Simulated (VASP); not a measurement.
# SrGaSi (P-6m2) in VASP: further runs

The runs below take SrGaSi through single point, relaxation of cell and atoms, with PBEsol.

All numbers are computed with VASP 6.6.1; they aren't measurements. Logs are shortened: lines on timing, memory, paths and dates and some standing lists are left out, and cuts for length are marked.

## (1) The cell of the first run

It takes space group P-6m2 (No. 187, hexagonal). Conventional cell: a = 4.165 Å, b = 4.165 Å, c = 4.627 Å, α = 90.00°, β = 90.00°, γ = 120.00°. Within 4.4 Å of Sr (site symmetry -6m2) lie 6 Ga at 3.34 Å and 6 Si at 3.34 Å and 6 Sr at 4.16 Å. Ga (site symmetry -6m2) has 3 Si at 2.40 Å within 3.2 Å. Si (site symmetry -6m2) has 3 Ga at 2.40 Å within 3.2 Å.

## (2) Single point, PBEsol

File INCAR:

```
SYSTEM = SrGaSi
PREC = Accurate ; ENCUT = 520
EDIFF = 1E-6 ; ISMEAR = 0
SIGMA = 0.1 ; LREAL = .False.
LASPH = .True. ; NELM = 100
ALGO = Normal ; ISIF = 2
LWAVE = .False. ; LCHARG = .False.
GGA = PS ; NBANDS = 20
```

File KPOINTS:

```
Automatic mesh
0
Gamma
  12 12 10
  0 0 0
```

File POSCAR:

```
SrGaSi
1.0
    4.1647130848      0.0000000000      0.0000000000
   -2.0823565424      3.6067473309      0.0000000000
    0.0000000000      0.0000000000      4.6273189081
Sr Ga Si
1 1 1
Direct
    0.0000000000      0.0000000000      0.0000000000
    0.3333333333      0.6666666667      0.5000000000
    0.6666666667      0.3333333333      0.5000000000
```

Potentials or basis: VASP PAW PBE potentials, release 64 (Sr_sv, Ga_d, Si).

The run is started by

```
$ cat potpaw_PBE.64/Sr_sv/POTCAR potpaw_PBE.64/Ga_d/POTCAR potpaw_PBE.64/Si/POTCAR > POTCAR
$ mpirun -np 1 vasp_std > vasp.out
```

OUTCAR:

```text
SYSTEM = SrGaSi
   PREC = Accurate
   ENCUT = 520
   EDIFF = 1E-6
   ISMEAR = 0
   LREAL = .False.
   LASPH = .True.
   NELM = 100
   ISIF = 2
   GGA = PS

 ion  position               nearest neighbor table
   1  0.000  0.000  0.000-   2 3.34   3 3.34   2 3.34   3 3.34   2 3.34   2 3.34   3 3.34   3 3.34
                             3 3.34   3 3.34   2 3.34   2 3.34
   2  0.333  0.667  0.500-   3 2.40   3 2.40   3 2.40   1 3.34   1 3.34   1 3.34   1 3.34   1 3.34
                             1 3.34
   3  0.667  0.333  0.500-   2 2.40   2 2.40   2 2.40   1 3.34   1 3.34   1 3.34   1 3.34   1 3.34
                             1 3.34

  LATTYP: Found a hexagonal cell.
 ALAT       =     4.1647130848
 C/A-ratio  =     1.1110774773

  Lattice vectors:

 A1 = (   4.1647130848,   0.0000000000,   0.0000000000)
 A2 = (  -2.0823565424,   3.6067473309,   0.0000000000)
 A3 = (   0.0000000000,   0.0000000000,   4.6273189081)

Analysis of symmetry for initial positions (statically):
=====================================================================
 Subroutine PRICEL returns:
 Original cell was already a primitive cell.

 Routine SETGRP: Setting up the symmetry group for a
 hexagonal supercell.

 Subroutine GETGRP returns: Found 12 space group operations
 (whereof 12 operations were pure point group operations)
 out of a pool of 24 trial point group operations.

The static configuration has the point symmetry D_3h.

Analysis of symmetry for dynamics (positions and initial velocities):
=====================================================================
 Subroutine PRICEL returns:
 Original cell was already a primitive cell.

 Routine SETGRP: Setting up the symmetry group for a
 hexagonal supercell.

 Subroutine GETGRP returns: Found 12 space group operations
 (whereof 12 operations were pure point group operations)
 out of a pool of 24 trial point group operations.

The dynamic configuration has the point symmetry D_3h.

 Subroutine INISYM returns: Found 12 space group operations
 (whereof 12 operations are pure point group operations),
 and found     1 'primitive' translations

----------------------------------------------------------------------------------------

                                     Primitive cell

  volume of cell :      69.5073

  direct lattice vectors                    reciprocal lattice vectors
     4.164713085  0.000000000  0.000000000     0.240112579  0.138629062  0.000000000
    -2.082356542  3.606747331  0.000000000     0.000000000  0.277258124  0.000000000
     0.000000000  0.000000000  4.627318908     0.000000000  0.000000000  0.216107863

  length of vectors
     4.164713085  4.164713085  4.627318908     0.277258124  0.277258124  0.216107863

  position of ions in fractional coordinates (direct lattice)
     0.000000000  0.000000000  0.000000000
     0.333333333  0.666666667  0.500000000
     0.666666667  0.333333333  0.500000000

  ion indices of the primitive-cell ions
   primitive index   ion index
                 1           1
                 2           2
                 3           3

----------------------------------------------------------------------------------------

 KPOINTS: Automatic mesh

Automatic generation of k-mesh.
 Grid dimensions read from file:
 generate k-points for:   12   12   10

 Generating k-lattice:

  Cartesian coordinates                     Fractional coordinates (reciprocal lattice)
     0.020009382  0.011552422  0.000000000     0.083333333  0.000000000  0.000000000
     0.000000000  0.023104844  0.000000000     0.000000000  0.083333333  0.000000000
     0.000000000  0.000000000  0.021610786     0.000000000  0.000000000  0.100000000

  Length of vectors
     0.023104844  0.023104844  0.021610786

  Shift w.r.t. Gamma in fractional coordinates (k-lattice)
     0.000000000  0.000000000  0.000000000

 Subroutine IBZKPT returns following result:
 ===========================================

 Found    114 irreducible k-points:

 Following reciprocal coordinates:
            Coordinates               Weight
  0.000000  0.000000  0.000000      1.000000
  0.083333  0.000000  0.000000      6.000000
  0.166667  0.000000  0.000000      6.000000
  0.250000  0.000000  0.000000      6.000000
  0.333333  0.000000  0.000000      6.000000
  0.416667  0.000000  0.000000      6.000000
[... 16 lines left out ...]
  0.250000  0.000000  0.100000     12.000000
  0.333333  0.000000  0.100000     12.000000
 [... further k-points ...]
   k-points           NKPTS =    114   k-points in BZ     NKDIM =    114   number of bands    NBANDS=     20
   number of dos      NEDOS =    301   number of ions     NIONS =      3
   total plane-waves  NPLWV =  36864
   dimension x,y,z NGX =    32 NGY =   32 NGZ =   36
   dimension x,y,z NGXF=    64 NGYF=   64 NGZF=   72
   ions per type =               1   1   1
   NGX,Y,Z   is equivalent  to a cutoff of  12.77, 12.77, 12.93 a.u.
   NGXF,Y,Z  is equivalent  to a cutoff of  25.55, 25.55, 25.87 a.u.
 SYSTEM =  SrGaSi
   PREC   = accura    normal or accurate (medium, high low for compatibility)
   ISTART =      0    job   : 0-new  1-cont  2-samecut
   ICHARG =      2    charge: 1-file 2-atom 10-const
   ISPIN  =      1    spin polarized calculation?
   LNONCOLLINEAR =      F non collinear calculations
   LSORBIT =      F    spin-orbit coupling
   LASPH  =      T    aspherical Exc in radial PAW
   ENCUT  =  520.0 eV  38.22 Ry    6.18 a.u.   7.74  7.74  8.60*2*pi/ulx,y,z
   NELM   =    100;   NELMIN=  2; NELMDL= -5     # of ELM steps
   EDIFF  = 0.1E-05   stopping-criterion for ELM
   LREAL  =      F    real-space projection
   EDIFFG = 0.1E-04   stopping-criterion for IOM
   NSW    =      0    number of steps for IOM
   IBRION =     -1    ionic relax: 0-MD 1-quasi-New 2-CG
   NFREE  =      0    steps in history (QN), initial steepest desc. (CG)
   ISIF   =      2    stress and relaxation
   ISYM   =      2    0-nonsym 1-usesym 2-fastsym
   POTIM  = 0.5000    time-step for ionic-motion
   TEBEG  =    0.0;   TEEND  =   0.0 temperature during run
   PSTRESS=    0.0 pullay stress
   NELECT =      27.0000    total number of electrons
   NUPDOWN=      -1.0000    fix difference up-down
   EMIN   =  10.00;   EMAX   =-10.00  energy-range for DOS
   EFERMI =   0.00;   METHOD = LEGACY
[... 16 lines left out ...]
 non-spin polarized calculation
 Gauss-broadening in eV      SIGMA  =   0.10
  energy-cutoff  :      520.00
  volume of cell :       69.51
 maximum number of plane-waves:      1895
 NGX is ok and might be reduce to    32
   NGX = 15   NGY = 15   NGZ = 17

 number of electron      26.9999996 magnetization

 Free energy of the ion-electron system (eV)
  ---------------------------------------------------
  ext. energy  EPLUGINS =         0.00000000
  ---------------------------------------------------
  free energy    TOTEN  =       -12.46018567 eV

  energy without entropy =      -12.45407460  energy(sigma->0) =      -12.45713013

 E-fermi :   4.7965     XC(G=0):  -9.9367

 val. band max:        4.7918743011   @ k =   0.2500   0.0000   0.0000
 cond. band min:       4.8257529128   @ k =   0.2500   0.0833   0.5000
 fundamental gap:      0.0338786117
 Fermi energy:         4.7964847369

 k-point     1 :       0.0000    0.0000    0.0000
  band No.  band energies     occupation
      1     -30.3634      2.00000
      2     -12.5285      2.00000
      3     -12.3356      2.00000
      4     -12.3356      2.00000
      5     -10.2649      2.00000
      6     -10.2649      2.00000
[... 12 lines left out ...]
     19       9.1848      0.00000
     20       9.3470      0.00000

 k-point     2 :       0.0833    0.0000    0.0000
  band No.  band energies     occupation
      1     -30.3624      2.00000
      2     -12.5260      2.00000
      3     -12.3543      2.00000
      4     -12.3393      2.00000
      5     -10.2676      2.00000
      6     -10.2631      2.00000
[... 12 lines left out ...]
     19       9.1300      0.00000
     20       9.3875      0.00000

 k-point     3 :       0.1667    0.0000    0.0000
  band No.  band energies     occupation
      1     -30.3595      2.00000
      2     -12.5194      2.00000
      3     -12.4045      2.00000
      4     -12.3493      2.00000
      5     -10.2733      2.00000
      6     -10.2583      2.00000
[... 12 lines left out ...]
     19       8.8428      0.00000
     20       9.1233      0.00000

 k-point     4 :       0.2500    0.0000    0.0000
  band No.  band energies     occupation
      1     -30.3557      2.00000
      2     -12.5103      2.00000
      3     -12.4711      2.00000
      4     -12.3628      2.00000
      5     -10.2797      2.00000
      6     -10.2518      2.00000
[... 12 lines left out ...]
     19       8.7060      0.00000
     20       9.1534      0.00000

 k-point     5 :       0.3333    0.0000    0.0000
  band No.  band energies     occupation
      1     -30.3518      2.00000
      2     -12.5358      2.00000
      3     -12.5011      2.00000
      4     -12.3763      2.00000
      5     -10.2856      2.00000
      6     -10.2452      2.00000
[... 12 lines left out ...]
     19       9.3688      0.00000
     20      10.5144      0.00000

 k-point     6 :       0.4167    0.0000    0.0000
  band No.  band energies     occupation
      1     -30.3490      2.00000
      2     -12.5820      2.00000
      3     -12.4943      2.00000
      4     -12.3862      2.00000
      5     -10.2898      2.00000
      6     -10.2403      2.00000
[... 12 lines left out ...]
     19      10.0113      0.00000
     20      10.9572      0.00000

 k-point     7 :       0.5000    0.0000    0.0000
  band No.  band energies     occupation
      1     -30.3479      2.00000
      2     -12.5987      2.00000
      3     -12.4918      2.00000
      4     -12.3898      2.00000
      5     -10.2914      2.00000
      6     -10.2385      2.00000
[... 12 lines left out ...]
     19      10.3090      0.00000
     20      10.6204      0.00000
[... 277 lines left out ...]
 k-point    20 :       0.0000    0.0000    0.1000
  band No.  band energies     occupation
      1     -30.3632      2.00000
      2     -12.5424      2.00000
      3     -12.3350      2.00000
      4     -12.3350      2.00000
      5     -10.2655      2.00000
      6     -10.2655      2.00000
[... 12 lines left out ...]
     19       9.2580      0.00000
     20       9.5514      0.00000

 k-point    21 :       0.0833    0.0000    0.1000
  band No.  band energies     occupation
      1     -30.3621      2.00000
      2     -12.5396      2.00000
      3     -12.3533      2.00000
      4     -12.3387      2.00000
      5     -10.2681      2.00000
      6     -10.2638      2.00000
[... 12 lines left out ...]
     19       9.3239      0.00000
     20       9.4373      0.00000

 k-point    22 :       0.1667    0.0000    0.1000
  band No.  band energies     occupation
      1     -30.3593      2.00000
      2     -12.5319      2.00000
      3     -12.4028      2.00000
      4     -12.3487      2.00000
      5     -10.2736      2.00000
      6     -10.2589      2.00000
[... 12 lines left out ...]
     19       9.3668      0.00000
     20       9.3726      0.00000

 k-point    23 :       0.2500    0.0000    0.1000
  band No.  band energies     occupation
      1     -30.3555      2.00000
      2     -12.5218      2.00000
      3     -12.4682      2.00000
      4     -12.3624      2.00000
      5     -10.2798      2.00000
      6     -10.2522      2.00000
[... 12 lines left out ...]
     19       9.2948      0.00000
     20       9.3012      0.00000

 k-point    24 :       0.3333    0.0000    0.1000
  band No.  band energies     occupation
      1     -30.3516      2.00000
      2     -12.5346      2.00000
      3     -12.5089      2.00000
      4     -12.3760      2.00000
      5     -10.2855      2.00000
      6     -10.2454      2.00000
[... 12 lines left out ...]
     19       9.5891      0.00000
     20      10.3729      0.00000

 [... further k-points ...]

------------------------ aborting loop because EDIFF is reached ----------------------------------------

  FORCE on cell =-STRESS in cart. coord.  units (eV):
  Direction    XX          YY          ZZ          XY          YZ          ZX
  --------------------------------------------------------------------------------------
  -------------------------------------------------------------------------------------
  Total        0.0348270      0.0348270      0.0639685      0.0000000      0.0000000      0.0000000
  in kB        0.8027789      0.8027789      1.4745068      0.0000000      0.0000000      0.0000000
  external PRESSURE =       1.0266882 kB  Pullay stress =       0.0000000 kB

 VOLUME and BASIS-vectors are now :
 -----------------------------------------------------------------------------
  energy-cutoff  :      520.00
  volume of cell :       69.51
      direct lattice vectors                 reciprocal lattice vectors
     4.164713085  0.000000000  0.000000000     0.240112579  0.138629062  0.000000000
    -2.082356542  3.606747331  0.000000000     0.000000000  0.277258124  0.000000000
     0.000000000  0.000000000  4.627318908     0.000000000  0.000000000  0.216107863

 POSITION                                       TOTAL-FORCE (eV/Angst)
 -----------------------------------------------------------------------------------
      0.00000      0.00000      0.00000        -0.000000     -0.000000      0.000000
     -0.00000      2.40450      2.31366        -0.000000     -0.000000      0.000000
      2.08236      1.20225      2.31366         0.000000      0.000000      0.000000
 -----------------------------------------------------------------------------------
    total drift:                                0.000002     -0.000001     -0.000000

  FREE ENERGIE OF THE ION-ELECTRON SYSTEM (eV)
  ---------------------------------------------------
  free  energy   TOTEN  =       -12.4601856719 eV

  energy  without entropy=      -12.4540745951  energy(sigma->0) =      -12.45713013
```

Wall time 65 s (1 thread of AMD EPYC 9R45 (Zen 5), shared host); peak memory 0.28 GiB.

Results:

* Free energy: -12.4602 eV
* Pressure: 0.1 GPa
* Band gap on the k mesh: zero (an odd number of electrons rules out a gap without spin polarisation)

Caveat: the PAW data sets were made with another functional, which shifts forces and pressure a little.

## (3) Relaxation of cell and atoms, PBEsol

This run uses another cell than the first one, of 23.88 Å³/atom.

File INCAR:

```
PREC = Accurate
ENCUT = 600
EDIFF = 1E-7
ISMEAR = 0
SIGMA = 0.1
LREAL = F
LASPH = T
NELM = 100
ALGO = Normal
ISIF = 3
LWAVE = F
LCHARG = F
GGA = PS
IBRION = 2
NSW = 100
EDIFFG = -0.005
```

File KPOINTS:

```
Automatic mesh
0
Gamma
  12 12 10
```

File POSCAR:

```
SrGaSi
1.0
    4.1795772329      0.0000000000      0.0000000000
   -2.0897886165      3.6196200608      0.0000000000
    0.0000000000      0.0000000000      4.7358166600
Sr Ga Si
1 1 1
Direct
    0.0000000000      0.0000000000      0.0000000000
    0.3333333300      0.6666666700      0.5000000000
    0.6666666700      0.3333333300      0.5000000000
```

Potentials or basis: VASP PAW PBE potentials, release 64 (Sr_sv, Ga_d, Si).

The run is started by

```
$ cat potpaw_PBE.64/Sr_sv/POTCAR potpaw_PBE.64/Ga_d/POTCAR potpaw_PBE.64/Si/POTCAR > POTCAR
$ mpirun -np 1 vasp_std > vasp.out
```

Wall time 5.3 min (1 thread of AMD EPYC 9R45 (Zen 5), shared host); peak memory 0.35 GiB.

Results (log left out):

```yaml
Free_energy: -12.4602 eV
Relaxed_volume: 23.21 Å³/atom
Relaxed_cell: a = 4.165 Å, b = 4.165 Å, c = 4.634 Å, α = 90.00°, β = 90.00°, γ = 120.00°
Space_group_after_relaxing_to_0.1_Å: P-6m2 (No. 187)
Energy_gained_by_relaxing: 3.5 meV/atom
Ionic_steps: 5
Pressure_after_relaxing: 0.0 GPa
Band_gap_on_the_k_mesh: zero (an odd number of electrons rules out a gap without spin polarisation)
```

The path:
```
step  energy change (eV)  largest force (eV/Å)  pressure (GPa)  volume (Å³)
   1              0.0000                0.0000           -1.33        71.65
   2             -0.0086                0.0000            0.26        69.60
   3             -0.0086                0.0000            0.15        69.75
   4             -0.0104                0.0000            0.06        69.67
   5             -0.0106                0.0000            0.01        69.62
```

Final structure:
```xyz
3
Lattice="4.1649 0.0000 0.0000 -2.0825 3.6069 0.0000 0.0000 0.0000 4.6341" Properties=species:S:1:pos:R:3 pbc="T T T"
Sr    0.0000    0.0000    0.0000
Ga    0.0000    2.4046    2.3171
Si    2.0825    1.2023    2.3171
```

Levels at points of the mesh, in eV from the Fermi level:
```csv
k point,band 10,band 11,band 12,band 13,band 14,band 15,band 16,band 17
"(0.00, 0.00, 0.00)",-10.50,-1.84,-1.32,-1.32,-0.17,0.19,2.76,2.76
"(0.50, 0.00, 0.00)",-8.28,-7.02,-2.36,-1.57,-0.69,1.52,2.85,3.34
"(0.00, 0.00, 0.50)",-9.83,-4.43,-0.86,-0.86,0.68,1.29,1.29,2.72
"(0.50, 0.00, 0.50)",-8.47,-6.44,-2.77,-1.89,-1.32,0.85,3.98,5.34
```

Caveat: the PAW data sets were made with another functional, which shifts forces and pressure a little.

## (4) Single point, PBEsol

This run uses another cell than the first one, of 21.77 Å³/atom.

File INCAR:

```
SYSTEM = SrGaSi
PREC     = Accurate       ! precision mode
ENCUT    = 520            ! plane-wave cutoff, eV
EDIFF    = 1E-6           ! SCF threshold, eV
ISMEAR   = 0              ! smearing method
SIGMA    = 0.1            ! smearing width, eV
LREAL    = .False.        ! projectors in reciprocal space
LASPH    = .True.         ! aspherical terms in the spheres
NELM     = 100            ! most SCF steps
ALGO     = Normal         ! electronic algorithm
ISIF     = 2              ! what is computed and relaxed
LWAVE    = .False.        ! write WAVECAR
LCHARG   = .False.        ! write CHGCAR
GGA      = PS             ! functional
NBANDS   = 20             ! bands
```

File KPOINTS:

```
regular mesh
0
Gamma
  12 12 10
  0 0 0
```

File POSCAR:

```
SrGaSi
1.0
    4.1072944604      0.0000000000      0.0000000000
   -2.0536472302      3.5570213435      0.0000000000
    0.0000000000      0.0000000000      4.4694097867
Sr Ga Si
1 1 1
Direct
    0.0000000000      0.0000000000      0.0000000000
    0.3333333333      0.6666666667      0.5000000000
    0.6666666667      0.3333333333      0.5000000000
```

The run is started by

```
$ cat potpaw_PBE.64/Sr_sv/POTCAR potpaw_PBE.64/Ga_d/POTCAR potpaw_PBE.64/Si/POTCAR > POTCAR
$ mpirun -np 1 vasp_std > vasp.out
```

Wall time 68 s (1 thread of AMD EPYC 9R45 (Zen 5), shared host); peak memory 0.28 GiB.

The run converged. Its results:

```yaml
Free_energy: -12.4075 eV
Pressure: 4.1 GPa
Band_gap_on_the_k_mesh: zero (an odd number of electrons rules out a gap without spin polarisation)
```

Levels at points of the mesh, in eV from the Fermi level:
| k point | band 9 | band 10 | band 11 | band 12 | band 13 | band 14 | band 15 | band 16 | band 17 | band 18 |
| --- | --- | --- | --- | --- | --- | --- | --- | --- | --- | --- |
| (0.00, 0.00, 0.00) | -14.96 | -10.68 | -1.65 | -1.38 | -1.38 | -0.08 | 0.45 | 2.87 | 2.87 | 4.57 |
| (0.50, 0.00, 0.00) | -14.95 | -8.30 | -7.15 | -2.36 | -1.53 | -0.75 | 1.76 | 3.29 | 3.49 | 4.11 |
| (0.00, 0.00, 0.50) | -14.96 | -9.84 | -4.52 | -0.82 | -0.82 | 1.06 | 1.22 | 1.22 | 2.77 | 2.77 |
| (0.50, 0.00, 0.50) | -14.95 | -8.57 | -6.44 | -2.86 | -1.89 | -1.31 | 1.04 | 4.40 | 5.87 | 5.91 |

Caveat: the cell stands under pressure; the PAW data sets were made with another functional, which shifts forces and pressure a little.

## (5) Summary

```csv
task,cell,cutoff (eV),gap on the mesh (eV),pressure (GPa)
single point,"a = 4.165, b = 4.165, c = 4.627 Å, angles 90.0, 90.0, 120.0°, 3 atoms",520,none,0.1
relaxation of cell and atoms,"relaxed from a = 4.180, b = 4.180, c = 4.736 Å, angles 90.0, 90.0, 120.0°, 3 atoms",600,none,0.0
single point,"a = 4.107, b = 4.107, c = 4.469 Å, angles 90.0, 90.0, 120.0°, 3 atoms",520,none,4.1
```

Alike in all rows: level PBEsol; potentials or basis VASP PAW PBE potentials, release 64 (Sr_sv, Ga_d, Si); no spin polarisation; k mesh 12 × 12 × 10; smearing gaussian 0.1 eV.

Caveats: the PAW data sets were made with another functional, which shifts forces and pressure a little; the cell stands under pressure (at least some runs).

Absolute energies hang on the potentials; compare differences alone.

The gap in the log of VASP goes by the Fermi energy; the results here count the filled bands.